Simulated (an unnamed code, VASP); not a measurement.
# CoSi2 in two plane-wave programs, part 2 of 2

One calculation is typed for both programs; each brings its own data sets. How far apart do they land? The cell is taken from a series of runs on this material, whose earlier steps may have relaxed, scaled, displaced or heated it; both programs get it as it stands.

VASP 6.6.1 and the unnamed code.

So far: The structure; VASP: zone-centre phonons, PBEsol.

## (3) the unnamed code: zone-centre phonons, PBEsol

Level of this step: the unnamed code beside VASP: Kohn-Sham DFT, plane waves, PBEsol (unnamed code).

The unnamed code runs on its PAW soft_1 files.

The same cell, functional, mesh and smearing now go to the unnamed code, which takes its cutoff from its data sets.

Input file input.yaml:

```yaml
crystal:
  lattice:
    - [0.0141908916, 2.6686468816, 2.6417821461]
    - [2.6686468816, 0.0141908916, 2.6417821461]
    - [2.6828377732, 2.6828377732, 0.0]
  atoms:
    - { symbol: Si, position: [0.2485312646, 0.2485312646, 0.2514687354] }
    - { symbol: Si, position: [0.7514687354, 0.7514687354, 0.7485312646] }
    - { symbol: Co, position: [0.0, 0.0, 0.0] }
kpoints:
  mp_grid: { grid: [16, 16, 16] }
hamiltonian:
  xc: pbesol
  pseudopotentials: { kind: paw, paw: { folder: soft_1 }, xc_functional: pbe }
scf:
  occupations: { method: methfessel_paxton, width: 0.2 }
output:
  eigenvalues: true
phonons:
  method: dfpt
```

Launch:

```sh
$ dft run input.yaml --threads 4 --pin off --max-ram 10240MiB --backend cpu --events-out ev --progress --plain --runs-dir out
```

Numbers of over 12 decimals in the logs are rounded to 6 here.

The log of the run:

```text
zone centre: on kpoints.mp_grid the ground state, and the responses unless they are solved on pairs of k-points, stand on 1098 of the mesh's 4096 k-points, reduced under 2 symmetry operations, with k and −k counted as one. Each operation leaves every solved displacement unchanged or reverses it
Engine: dft, x86_64-unknown-linux-gnu
Pseudopotentials: kind: paw
Pseudopotential: Si, paw, valence charge 4, recommended cutoff 420 eV (normal), soft_1/Si.paw
Pseudopotential: Co, paw, valence charge 17, recommended cutoff 420 eV (normal), soft_1/Co.paw
Functional definition: PBEsol
  exchange = pbesol_x
  correlation = pbesol_c
Crystal: 3 atoms, lattice volume = 37.627 Å³
Basis set: ecut = 420 eV, 729 PW (Γ), exchange–correlation on 54×54×54 points (8 copies of the dense FFT grid, shifted against one another)
Bands: 17, of which v1, the nominal top of the filled ones, is band 13 counted from 1 (12 counted from 0)
Symmetry: 8 space group operations
k-points: 1098 of 4096 (irreducible under 2 space group operations, time reversal used)
Non-local potential: Si, projectors of the file, l = 0: 2, l = 1: 2, l = 2: 1
Non-local potential: Co, projectors of the file, l = 0: 3, l = 1: 2, l = 2: 3, l = 3: 1
PAW form: soft (Blöchl's): semilocal exchange-correlation on the pseudo side does not see the compensation charge
PAW frozen core: Si, regenerated for the run's functional, and the local potential with it (the file was generated under x = pbe(κ = 0.804, μ = 0.219515), c = pbe(β = 0.066725))
PAW frozen core: Co, regenerated for the run's functional, and the local potential with it (the file was generated under x = pbe(κ = 0.804, μ = 0.219515), c = pbe(β = 0.066725))
PAW one-centre angular grid: Si, 110 points (default); XC on 64 Gauss nodes
PAW one-centre angular grid: Co, 590 points (default); XC on 64 Gauss nodes
Initial density: superposition of atomic densities (chi_scale 0.1, normalization cell, long waves kept (reshape's long-wave potential 0.00 eV rms))
Initial wavefunctions: pseudopotential atomic-orbital guess
Functional: x = pbesol(κ = 0.804, μ = 0.123457), c = pbesol(β = 0.046)
SCF iter   1: F=—  HF=-6338.953978 eV  |F-HF|=—  |Δ(HF+E_count)|=         —  Δρ=1.38e-1  dr2=8.04e0  ethr=3.10e-3  ⟨swp⟩=5.1  Hψ=95230  notcnv=0
preconditioner: auto → Kerker (q_TF=auto, 2.549 Å⁻¹)  [metal: Δε(μ)=0.009 eV  Ē_g=8.880 eV  σ=0.200 eV  W_gap=0.04  n_scr=14 (ndim 8)  ℏωp=25.0 eV  f_vac=0.000  D(μ)=0.94/eV (n_scr^D=8)]
SCF iter   2: F=—  HF=-6338.213628 eV  |F-HF|=—  |Δ(HF+E_count)|=   7.40e-1  S|Δr|=    0.00e0  Δρ=5.93e-2  dr2=2.06e0  ethr=3.10e-3  ⟨swp⟩=2.6  Hψ=38726  notcnv=0  defer=189
SCF iter   3: F=—  HF=-6337.748890 eV  |F-HF|=—  |Δ(HF+E_count)|=   4.65e-1  S|Δr|=    0.00e0  Δρ=2.11e-2  dr2=2.32e-1  ethr=3.10e-3  ⟨swp⟩=2.1  Hψ=32510  notcnv=0  defer=189
SCF iter   4: F=—  HF=-6337.720886 eV  |F-HF|=—  |Δ(HF+E_count)|=   2.80e-2  S|Δr|=    0.00e0  Δρ=9.66e-3  dr2=2.55e-2  ethr=9.27e-4  ⟨swp⟩=1.2  Hψ=27562  notcnv=0  defer=179
SCF iter   5: F=—  HF=-6337.720067 eV  |F-HF|=—  |Δ(HF+E_count)|=   8.19e-4  S|Δr|=    0.00e0  Δρ=3.37e-3  dr2=5.50e-3  ethr=1.02e-4  ⟨swp⟩=1.1  Hψ=19158  notcnv=0  defer=167
SCF iter   6: F=—  HF=-6337.719320 eV  |F-HF|=—  |Δ(HF+E_count)|=   7.47e-4  S|Δr|=    0.00e0  Δρ=8.42e-4  dr2=4.51e-4  ethr=2.20e-5  ⟨swp⟩=1.0  Hψ=18635  notcnv=0  defer=167
SCF iter   7: F=—  HF=-6337.719311 eV  |F-HF|=—  |Δ(HF+E_count)|=   8.52e-6  S|Δr|=    0.00e0  Δρ=1.43e-4  dr2=1.27e-5  ethr=1.80e-6  ⟨swp⟩=2.2  Hψ=27655  notcnv=0  defer=167
SCF iter   8: F=—  HF=-6337.719309 eV  |F-HF|=—  |Δ(HF+E_count)|=   2.76e-6  S|Δr|=    0.00e0  Δρ=1.55e-5  dr2=1.53e-7  ethr=5.09e-8  ⟨swp⟩=2.1  Hψ=23446  notcnv=0  defer=167
SCF iter   9: F=—  HF=-6337.719309 eV  |F-HF|=—  |Δ(HF+E_count)|=   7.71e-7  S|Δr|=    0.00e0  Δρ=2.83e-6  dr2=2.61e-9  ethr=6.11e-10  ⟨swp⟩=2.0  Hψ=27171  notcnv=0  defer=167
SCF iter  10: F=-6337.719309 eV  HF=-6337.719309 eV  |F-HF|=2.73e-12  |Δ(HF+E_count)|=  9.55e-11  S|Δr|=    0.00e0  Δρ=2.33e-7  dr2=8.55e-12  ethr=1.00e-12  ⟨swp⟩=5.8  Hψ=102467  notcnv=0
SCF 1 converged in 10 iterations: F = -6337.719309 eV  dr2 = 8.55e-12
  greatest PAW one-centre occupation: 1.000 electrons in one spin orbital (limit 2), on the Co atom at site 2 (counted from 0), in its partial waves of l = 1
DFPT response loops at Γ: preconditioner auto → Kerker (q_TF=auto, 2.549 Å⁻¹) (partly filled bands, converged f_vac=0.000); β = 1.00, the filter's whole step (`scf.mixing.beta` (0.50) is not read by the response loops under this deck's `scf.mixing.preconditioner`; to damp them name `kerker` or `kerker_dos`, under which they read `scf.mixing.beta`, and type it under 1.00, their step now; both keys bind the ground state too); Broyden in place of MSR1
SCF converged after 10 iterations
Stability not checked: this state was not tested for a lower state beside it, because cold or Methfessel-Paxton smearing, or corrected tetrahedra, fill the levels in a way that the test cannot read (fill_not_monotonic; see scf.lower_state_search)
Free energy (F): -6337.719309 eV
Harris-Foulkes:  -6337.719309 eV  (|F-HF|=2.73e-12)
Internal energy: -6337.720055 eV  (E = F + TS)
E sigma→0 (E₀):  -6337.719496 eV
Entropy (-TS):   0.000746 eV (0.249 meV/atom)
Fermi energy:    13.086726 eV
--- Per-component energies (eV) ---
  E_band       = -278.543890
  E_kinetic    = 385.617369
  E_local      = -3887.329353  (includes V_loc(G=0)·N_el)
  E_nonlocal   = 481.076651
  E_hartree    = 1762.466686
  E_xc         = -208.699791
  E_vxc        = -221.037712  (∫ρ·V_xc dr)
  E_paw        = -2536.580367  (= ΣΔE_a)
  E_vpaw       = -561.804152  (= ΣTr[D̂ρ^β])
  E_aug_tail   = 0.000027  (compensation charges beyond the density's cutoff)
  E_ewald      = -2334.522818
  E_core_change = 0.251541  (= ΣΔE_core)
  E_smearing   = 0.000746  (= −TS)
  E_closure    = 0.000000  (closes the sum)
  Σ components = -6337.719309   (vs F -6337.719309, Δ=0.00e0)
--- Band table (eV; the first three rows and the last of 1098) ---
  k-point 0: bands = [... 9 lower, 11.1560, 14.0788, 16.3835, 16.5369, 16.6002, 16.6074, 16.6312, 16.7257]
  k-point 1: bands = [... 9 lower, 11.1366, 14.1136, 15.4108, 15.9968, 16.0776, 17.1492, 17.2731, 17.7072]
  k-point 2: bands = [... 9 lower, 11.0871, 13.7847, 14.9263, 15.4484, 15.5140, 17.6532, 17.6560, 18.3482]
  k-point 1097: bands = [... 9 lower, 11.0737, 11.1009, 11.1361, 11.7257, 14.7377, 15.9752, 21.7196, 22.8472]
--- Phonons (Γ-DFPT): 4 representative perturbations + reference, on 1098 of 4096 k-points (Σ response iterations 17) ---
  k mesh reduced under 2 symmetry operations, with k and −k counted as one. Each operation leaves every solved displacement unchanged or reverses it
  ASR residual: 5.278e-5 → 0.000e0 eV/Å²; symmetrization residual: 1.072e-6 eV/Å²
  ASR residual per site (eV/Å²): 4.02e-5 4.02e-5 5.28e-5
  Γ frequencies (cm⁻¹): 0.00 0.00 0.00 332.73 336.85 336.96 340.98 343.99 348.63
  non-analytic LO–TO correction: not included (Born effective charges unavailable; polar crystals: no LO–TO splitting at Γ)
```

Run time: 3.3 min. Hardware: 4 threads of Intel Xeon at 2.50GHz (Skylake/Cascade Lake), shared host; peak memory 2.2 GiB.

## (4) Comparison

Known differences besides the potentials themselves: the data sets hold 25 valence electrons in the unnamed code (on its PAW soft_1 files) and 17 in VASP; the cutoff is 420 eV in the unnamed code and 600 eV in VASP; the unnamed code makes its cores anew for this functional, VASP keeps those of its PBE data sets. Total energies have different zeros and are not compared.

The two programs side by side:

```csv
quantity,unnamed code,VASP,difference
optical mode 1 (cm⁻¹),332.7,333.5,-0.24 %
optical mode 2 (cm⁻¹),336.9,338.1,-0.36 %
optical mode 3 (cm⁻¹),337.0,339.1,-0.63 %
optical mode 4 (cm⁻¹),341.0,343.1,-0.61 %
optical mode 5 (cm⁻¹),344.0,346.1,-0.62 %
optical mode 6 (cm⁻¹),348.6,349.5,-0.26 %
```

Modes are paired by rising frequency, not by their patterns, so a pair may set unlike modes beside each other; they are those without the splitting of longitudinal modes.

## (5) Summary of results

| Quantity | Value |
| --- | --- |
| r.m.s. difference of the optical zone-centre modes, each program's sorted by frequency (zone-centre phonons, PBEsol) | 1.7 cm⁻¹ |
| difference in optical mode 3 (zone-centre phonons, PBEsol) | -0.6 % |

In words: The r.m.s. difference of the optical zone-centre modes, each program's sorted by frequency is 1.7 cm⁻¹ (zone-centre phonons, PBEsol). The data sets hold unlike numbers of valence electrons (25 in the unnamed code and 17 in VASP), so part of the differences may come from the potentials. Among the rows given in per cent, the largest difference of the zone-centre phonons, PBEsol pair is in optical mode 3, -0.6 %. Such differences can come from data sets, numerical settings and the points named under the comparisons, not from the functional's error against experiment.

[Lines on the potential files, build, host, timing and source positions are cut from VASP's logs without a mark.]

[Logs are printed without paths, hosts, clocks, repeated set-up lines and the standing remarks that a program may print on its own settings, such as how far it seeks lower states.]

[Hosts, paths, dates, database ids (printed as entryN), source tags and the programs' standing remarks are cut or masked in the printed files.]

[VASP runs that did not converge can be left out without a line of their own.]
